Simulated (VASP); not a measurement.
# Ta2O5 (Pmmm) in VASP: notebook

Ta2O5 is run at these levels: r2SCAN; tasks: single point.

Everything below comes from runs of VASP 6.6.1. Logs are shortened: lines on timing, memory, paths and dates and some standing lists are left out, and cuts for length are marked.

## Step 1: The cell of the first run

The structure is orthorhombic, space group Pmmm (No. 47). Conventional cell: a = 3.578 Å, b = 3.739 Å, c = 6.006 Å, α = 90.00°, β = 90.00°, γ = 90.00°. Within 2.5 Å of Ta (site symmetry mmm) lie 6 O at 1.87 to 2.08 Å. Ta (site symmetry mmm) has 6 O at 1.79 to 1.94 Å within 2.4 Å. O (site symmetry mm2) has 3 Ta at 1.94 to 2.08 Å and 9 O at 2.13 to 2.80 Å within 2.8 Å. O (site symmetry mmm) has 2 Ta at 1.87 Å within 2.5 Å. Within 2.4 Å of O (site symmetry mmm) lie 2 Ta at 1.79 Å. Within 2.7 Å of O (site symmetry mmm) lie 2 Ta at 1.87 Å and 8 O at 2.59 to 2.69 Å.

## Step 2: Single point, r2SCAN (11.48 Å³/atom)

POSCAR

```
Ta2O5
1.0
    3.5778376247      0.0000000000      0.0000000000
    0.0000000000      3.7392091528      0.0000000000
    0.0000000000      0.0000000000      6.0055247077
Ta O
2 5
Direct
    0.5000000000      0.0000000000      0.5000000000
    0.0000000000      0.0000000000      0.0000000000
    0.0000000000      0.0000000000      0.3229601733
    0.0000000000      0.0000000000      0.6770398267
    0.5000000000      0.5000000000      0.5000000000
    0.5000000000      0.0000000000      0.0000000000
    0.0000000000      0.5000000000      0.0000000000
```

INCAR.step1

```
ALGO = Normal
EDIFF = 1E-4
ENCUT = 520
GGA = PE
ISMEAR = 0
LASPH = True
LCHARG = False
LREAL = False
LWAVE = True
NBANDS = 35
NELM = 60
PREC = Accurate
SIGMA = 0.02
```

INCAR.step2

```
ALGO = Normal
EDIFF = 1E-6
ENCUT = 520
ISIF = 2
ISMEAR = 0
ISTART = 1
LASPH = True
LCHARG = False
LMIXTAU = True
LREAL = False
LWAVE = False
METAGGA = R2SCAN
NBANDS = 35
NELM = 60
PREC = Accurate
SIGMA = 0.02
```

KPOINTS

```
k-points
0
Gamma
  8 8 4
```

Potentials or basis: VASP PAW PBE potentials, release 64 (Ta_pv, O).

The run is started by

```bash
> cat potpaw_PBE.64/Ta_pv/POTCAR potpaw_PBE.64/O/POTCAR > POTCAR
> cp INCAR.step1 INCAR
> mpirun -np 1 vasp_std > vasp.out
> cp INCAR.step2 INCAR
> mpirun -np 1 vasp_std > vasp.out
```

OUTCAR:

```text
EDIFF = 1E-6
   ENCUT = 520
   ISIF = 2
   ISMEAR = 0
   ISTART = 1
   LASPH = True
   LREAL = False
   METAGGA = R2SCAN
   NELM = 60
   PREC = Accurate

 ion  position               nearest neighbor table
   1  0.500  0.000  0.500-   5 1.87   5 1.87   3 2.08   4 2.08   3 2.08   4 2.08   2 3.50   2 3.50
                             2 3.50   2 3.50
   2  0.000  0.000  0.000-   6 1.79   6 1.79   7 1.87   7 1.87   3 1.94   4 1.94   1 3.50   1 3.50
                             1 3.50   1 3.50
   3  0.000  0.000  0.323-   2 1.94   1 2.08   1 2.08
   4  0.000  0.000  0.677-   2 1.94   1 2.08   1 2.08
   5  0.500  0.500  0.500-   1 1.87   1 1.87
   6  0.500  0.000  0.000-   2 1.79   2 1.79
   7  0.000  0.500  0.000-   2 1.87   2 1.87

  LATTYP: Found a simple orthorhombic cell.
 ALAT       =     3.5778376247
 B/A-ratio  =     1.0451030888
 C/A-ratio  =     1.6785347290

  Lattice vectors:

 A1 = (   3.5778376247,   0.0000000000,   0.0000000000)
 A2 = (   0.0000000000,   3.7392091528,   0.0000000000)
 A3 = (   0.0000000000,   0.0000000000,   6.0055247077)

Analysis of symmetry for initial positions (statically):
=====================================================================
 Subroutine PRICEL returns:
 Original cell was already a primitive cell.

 Routine SETGRP: Setting up the symmetry group for a
 simple orthorhombic supercell.

 Subroutine GETGRP returns: Found  8 space group operations
 (whereof  8 operations were pure point group operations)
 out of a pool of  8 trial point group operations.

The static configuration has the point symmetry D_2h.

Analysis of symmetry for dynamics (positions and initial velocities):
=====================================================================
 Subroutine PRICEL returns:
 Original cell was already a primitive cell.

 Routine SETGRP: Setting up the symmetry group for a
 simple orthorhombic supercell.

 Subroutine GETGRP returns: Found  8 space group operations
 (whereof  8 operations were pure point group operations)
 out of a pool of  8 trial point group operations.

The dynamic configuration has the point symmetry D_2h.

 Subroutine INISYM returns: Found  8 space group operations
 (whereof  8 operations are pure point group operations),
 and found     1 'primitive' translations

----------------------------------------------------------------------------------------

                                     Primitive cell

  volume of cell :      80.3436

  direct lattice vectors                    reciprocal lattice vectors
     3.577837625  0.000000000  0.000000000     0.279498430  0.000000000  0.000000000
     0.000000000  3.739209153  0.000000000     0.000000000  0.267436230  0.000000000
     0.000000000  0.000000000  6.005524708     0.000000000  0.000000000  0.166513344

  length of vectors
     3.577837625  3.739209153  6.005524708     0.279498430  0.267436230  0.166513344

  position of ions in fractional coordinates (direct lattice)
     0.500000000  0.000000000  0.500000000
     0.000000000  0.000000000  0.000000000
     0.000000000  0.000000000  0.322960173
     0.000000000  0.000000000  0.677039827
     0.500000000  0.500000000  0.500000000
     0.500000000  0.000000000  0.000000000
     0.000000000  0.500000000  0.000000000

  ion indices of the primitive-cell ions
   primitive index   ion index
                 1           1
                 2           2
                 3           3
                 4           4
                 5           5
                 6           6
                 7           7

----------------------------------------------------------------------------------------

 KPOINTS: k-points

Automatic generation of k-mesh.
 Grid dimensions read from file:
 generate k-points for:    8    8    4

 Generating k-lattice:

  Cartesian coordinates                     Fractional coordinates (reciprocal lattice)
     0.034937304  0.000000000  0.000000000     0.125000000  0.000000000  0.000000000
     0.000000000  0.033429529  0.000000000     0.000000000  0.125000000  0.000000000
     0.000000000  0.000000000  0.041628336     0.000000000  0.000000000  0.250000000

  Length of vectors
     0.034937304  0.033429529  0.041628336

  Shift w.r.t. Gamma in fractional coordinates (k-lattice)
     0.000000000  0.000000000  0.000000000

 Subroutine IBZKPT returns following result:
 ===========================================

 Found     75 irreducible k-points:

 Following reciprocal coordinates:
            Coordinates               Weight
  0.000000  0.000000  0.000000      1.000000
  0.125000  0.000000  0.000000      2.000000
  0.250000  0.000000  0.000000      2.000000
  0.375000  0.000000  0.000000      2.000000
  0.500000  0.000000  0.000000      1.000000
  0.000000  0.125000  0.000000      2.000000
[... 16 lines left out ...]
  0.250000  0.500000  0.000000      2.000000
  0.375000  0.500000  0.000000      2.000000
 [... further k-points ...]
   k-points           NKPTS =     75   k-points in BZ     NKDIM =     75   number of bands    NBANDS=     35
   number of dos      NEDOS =    301   number of ions     NIONS =      7
   total plane-waves  NPLWV =  37632
   dimension x,y,z NGX =    28 NGY =   28 NGZ =   48
   dimension x,y,z NGXF=    56 NGYF=   56 NGZF=   96
   ions per type =               2   5
   NGX,Y,Z   is equivalent  to a cutoff of  13.01, 12.45, 13.29 a.u.
   NGXF,Y,Z  is equivalent  to a cutoff of  26.02, 24.90, 26.57 a.u.
 SYSTEM =  unknown system
   PREC   = accura    normal or accurate (medium, high low for compatibility)
   ISTART =      1    job   : 0-new  1-cont  2-samecut
   ICHARG =      0    charge: 1-file 2-atom 10-const
   ISPIN  =      1    spin polarized calculation?
   LNONCOLLINEAR =      F non collinear calculations
   LSORBIT =      F    spin-orbit coupling
   LASPH  =      T    aspherical Exc in radial PAW
   ENCUT  =  520.0 eV  38.22 Ry    6.18 a.u.   6.65  6.95 11.17*2*pi/ulx,y,z
   NELM   =     60;   NELMIN=  2; NELMDL=  0     # of ELM steps
   EDIFF  = 0.1E-05   stopping-criterion for ELM
   LREAL  =      F    real-space projection
   EDIFFG = 0.1E-04   stopping-criterion for IOM
   NSW    =      0    number of steps for IOM
   IBRION =     -1    ionic relax: 0-MD 1-quasi-New 2-CG
   NFREE  =      0    steps in history (QN), initial steepest desc. (CG)
   ISIF   =      2    stress and relaxation
   ISYM   =      2    0-nonsym 1-usesym 2-fastsym
   POTIM  = 0.5000    time-step for ionic-motion
   TEBEG  =    0.0;   TEEND  =   0.0 temperature during run
   PSTRESS=    0.0 pullay stress
   NELECT =      52.0000    total number of electrons
   NUPDOWN=      -1.0000    fix difference up-down
   EMIN   =  10.00;   EMAX   =-10.00  energy-range for DOS
   EFERMI =   0.00;   METHOD = LEGACY
   ISMEAR =     0;   SIGMA  =   0.02  broadening in eV -4-tet -1-fermi 0-gaus
   EFERMI_NEDOS =   21; number of points for ismear=-14 and -15
   IALGO  =     38    algorithm
   IMIX   =      4    mixing-type and parameters
     AMIX     =   0.40;   BMIX     =  1.00
     AMIX_MAG =   1.60;   BMIX_MAG =  1.00
  volume/ion in A,a.u.               =      11.48        77.46
  Fermi-wavevector in a.u.,A,eV,Ry     =   1.416094  2.676030 27.284075  2.005323
  Thomas-Fermi vector in A             =   2.537465
   LORBIT       =      0    0 simple, 1 ext, 2 COOP (PROOUT), +10 PAW based schemes
   METAGGA = R2SCAN    functional components
   LHFCALC =     F    Hartree Fock is set to
   AEXX    =    0.0000 exact exchange contribution
   IVDW    =     0    specifies the selected vdW correction
   LEPSILON=     F    determine dielectric tensor
   LRPA    =     F    only Hartree local field effects (RPA)
 non-spin polarized calculation
 Gauss-broadening in eV      SIGMA  =   0.02
  energy-cutoff  :      520.00
  volume of cell :       80.34
 maximum number of plane-waves:      2192
 NGX is ok and might be reduce to    28
   NGX = 13   NGY = 13   NGZ = 23

 number of electron      51.9999986 magnetization

 Free energy of the ion-electron system (eV)
  ---------------------------------------------------
  ext. energy  EPLUGINS =         0.00000000
  ---------------------------------------------------
  free energy    TOTEN  =      -145.04621285 eV

  energy without entropy =     -145.04621285  energy(sigma->0) =     -145.04621285

 E-fermi :   3.2201     XC(G=0): -11.8347

 val. band max:        3.0942051330   @ k =   0.5000   0.5000   0.0000
 cond. band min:       3.8698989399   @ k =   0.5000   0.0000   0.0000
 fundamental gap:      0.7756938069
 Fermi energy:         3.2201456477

 k-point     1 :       0.0000    0.0000    0.0000
  band No.  band energies     occupation
      1     -34.5238      2.00000
      2     -34.2935      2.00000
      3     -34.0624      2.00000
      4     -32.1563      2.00000
      5     -32.0064      2.00000
      6     -31.6957      2.00000
[... 27 lines left out ...]
     34      10.5421      0.00000
     35      11.3806      0.00000

 k-point     2 :       0.1250    0.0000    0.0000
  band No.  band energies     occupation
      1     -34.5184      2.00000
      2     -34.2924      2.00000
      3     -34.0916      2.00000
      4     -32.2188      2.00000
      5     -32.0053      2.00000
      6     -31.6932      2.00000
[... 27 lines left out ...]
     34      10.6488      0.00000
     35      10.7274      0.00000

 k-point     3 :       0.2500    0.0000    0.0000
  band No.  band energies     occupation
      1     -34.5051      2.00000
      2     -34.2896      2.00000
      3     -34.1613      2.00000
      4     -32.3648      2.00000
      5     -32.0026      2.00000
      6     -31.6872      2.00000
[... 27 lines left out ...]
     34      10.0874      0.00000
     35      11.1277      0.00000
[... 723 lines left out ...]
 k-point    23 :       0.2500    0.5000    0.0000
  band No.  band energies     occupation
      1     -34.4970      2.00000
      2     -34.4925      2.00000
      3     -34.1529      2.00000
      4     -32.3557      2.00000
      5     -31.9934      2.00000
      6     -31.9124      2.00000
[... 27 lines left out ...]
     34      11.8572      0.00000
     35      12.7410      0.00000

 k-point    24 :       0.3750    0.5000    0.0000
  band No.  band energies     occupation
      1     -34.4892      2.00000
      2     -34.4838      2.00000
      3     -34.2209      2.00000
      4     -32.4947      2.00000
      5     -31.9908      2.00000
      6     -31.9057      2.00000
[... 27 lines left out ...]
     34      12.1495      0.00000
     35      12.8719      0.00000

 [... further k-points ...]
[... 5 lines left out ...]
  --------------------------------------------------------------------------------------
  -------------------------------------------------------------------------------------
  Total       19.5019098     19.5630506     18.9753672     -0.0000000      0.0000000      0.0000000
  in kB      388.8986038    390.1178464    378.3985189     -0.0000000      0.0000000      0.0000000
  external PRESSURE =     385.8049897 kB  Pullay stress =       0.0000000 kB

 VOLUME and BASIS-vectors are now :
 -----------------------------------------------------------------------------
  energy-cutoff  :      520.00
  volume of cell :       80.34
      direct lattice vectors                 reciprocal lattice vectors
     3.577837625  0.000000000  0.000000000     0.279498430  0.000000000  0.000000000
     0.000000000  3.739209153  0.000000000     0.000000000  0.267436230  0.000000000
     0.000000000  0.000000000  6.005524708     0.000000000  0.000000000  0.166513344

 POSITION                                       TOTAL-FORCE (eV/Angst)
 -----------------------------------------------------------------------------------
      1.78892      0.00000      3.00276         0.000000      0.000000      0.000000
      0.00000      0.00000      0.00000         0.000000      0.000000      0.000000
      0.00000      0.00000      1.93955        -0.000000     -0.000000      0.077343
      0.00000      0.00000      4.06598         0.000000      0.000000     -0.077343
      1.78892      1.86960      3.00276         0.000000      0.000000      0.000000
      1.78892      0.00000      0.00000         0.000000      0.000000      0.000000
      0.00000      1.86960      0.00000         0.000000      0.000000      0.000000
 -----------------------------------------------------------------------------------
    total drift:                                0.000000      0.000000      0.000000

  FREE ENERGIE OF THE ION-ELECTRON SYSTEM (eV)
  ---------------------------------------------------
  free  energy   TOTEN  =      -145.0462128534 eV

  energy  without entropy=     -145.0462128534  energy(sigma->0) =     -145.04621285
```

Run time: 4.9 min. Hardware: 1 thread of Intel Xeon 6975P-C (Granite Rapids), shared host; peak memory 0.31 GiB.

What came out:

```yaml
Free_energy: -145.0462 eV
Pressure: 38.6 GPa
Largest_force: 0.077 eV/Å
Band_gap_on_the_k_mesh: 0.78 eV (least direct gap 0.99 eV)
```

Forces in eV/Å, atoms in the order of the input:
```
Ta   0.000  0.000  0.000
Ta   0.000  0.000  0.000
O    0.000  0.000  0.077
O    0.000  0.000 -0.077
O    0.000  0.000  0.000
O    0.000  0.000  0.000
O    0.000  0.000  0.000
```

Caveat: the cell stands under pressure; the PAW data sets were made with another functional, which shifts forces and pressure a little; spin-orbit coupling is left out, which moves the levels of the heavy elements. A k mesh can miss the band edges.

## Step 3: Single point, r2SCAN (11.87 Å³/atom)

This run uses another cell than the first one, of 11.87 Å³/atom.

POSCAR

```
Ta2O5
1.0
    3.6018112735      0.0000000000      0.0000000000
    0.0000000000      3.7710805549      0.0000000000
    0.0000000000      0.0000000000      6.1167861953
Ta O
2 5
Direct
    0.5000000000      0.0000000000      0.5000000000
    0.0000000000      0.0000000000      0.0000000000
    0.0000000000      0.0000000000      0.3221726946
    0.0000000000      0.0000000000      0.6778273054
    0.5000000000      0.5000000000      0.5000000000
    0.5000000000      0.0000000000      0.0000000000
    0.0000000000      0.5000000000      0.0000000000
```

INCAR.step1

```
SYSTEM = Ta2O5
PREC = Accurate
ENCUT = 520
ISMEAR = 0
SIGMA = 0.02
LREAL = .FALSE.
LASPH = .TRUE.
NELM = 80
NBANDS = 35
GGA = PE
ALGO = Normal
EDIFF = 1E-4
LWAVE = .TRUE.
LCHARG = .FALSE.
```

INCAR.step2

```
SYSTEM = Ta2O5
PREC = Accurate
ENCUT = 520
EDIFF = 1E-6
ISMEAR = 0
SIGMA = 0.02
LREAL = .FALSE.
LASPH = .TRUE.
NELM = 80
ALGO = Normal
ISIF = 2
LWAVE = .FALSE.
LCHARG = .FALSE.
METAGGA = R2SCAN
LMIXTAU = .TRUE.
NBANDS = 35
ISTART = 1
```

KPOINTS

```
regular mesh
0
G
  8 8 4
  0 0 0
```

Potentials or basis: VASP PAW PBE potentials, release 64 (Ta_pv, O).

The run is started by

```bash
> cat potpaw_PBE.64/Ta_pv/POTCAR potpaw_PBE.64/O/POTCAR > POTCAR
> cp INCAR.step1 INCAR
> mpirun -np 1 vasp_std > vasp.out
> cp INCAR.step2 INCAR
> mpirun -np 1 vasp_std > vasp.out
```

It took 5.3 min on 1 thread of Intel Xeon 6975P-C (Granite Rapids), shared host; peak memory 0.31 GiB.

Results (log left out):

```yaml
Free_energy: -145.6022 eV
Pressure: 26.8 GPa
Largest_force: 0.058 eV/Å
Band_gap_on_the_k_mesh: 0.72 eV (least direct gap 0.95 eV)
```

Forces on the atoms (eV/Å):
```
Ta   0.000  0.000  0.000
Ta   0.000  0.000  0.000
O    0.000  0.000  0.058
O    0.000  0.000 -0.058
O    0.000  0.000  0.000
O    0.000  0.000  0.000
O    0.000  0.000  0.000
```

Stress tensor (GPa, compression positive):
```
27.13  0.00  0.00
 0.00 27.20  0.00
 0.00  0.00 26.06
```

Levels at points of the mesh, in eV from the valence-band top:
| k point | band 24 | band 25 | band 26 | band 27 | band 28 | band 29 |
| --- | --- | --- | --- | --- | --- | --- |
| (0.00, 0.00, 0.00) | -0.91 | -0.77 | -0.74 | 0.99 | 1.39 | 1.76 |
| (0.50, 0.00, 0.00) | -1.86 | -1.34 | -1.07 | 0.72 | 0.86 | 3.16 |
| (0.00, 0.50, 0.00) | -1.54 | -1.19 | -0.87 | 1.33 | 2.92 | 4.78 |
| (0.50, 0.50, 0.00) | -1.80 | -0.99 | 0.00 | 0.95 | 4.25 | 4.34 |
| (0.00, 0.00, 0.50) | -1.54 | -0.77 | -0.76 | 1.41 | 1.93 | 2.05 |
| (0.50, 0.00, 0.50) | -1.75 | -1.41 | -0.95 | 0.80 | 1.43 | 2.14 |
| (0.00, 0.50, 0.50) | -1.86 | -1.62 | -1.58 | 2.21 | 3.71 | 4.78 |
| (0.50, 0.50, 0.50) | -2.69 | -1.00 | 0.00 | 1.54 | 4.07 | 4.39 |

Caveat: the cell stands under pressure; the PAW data sets were made with another functional, which shifts forces and pressure a little; spin-orbit coupling is left out, which moves the levels of the heavy elements.
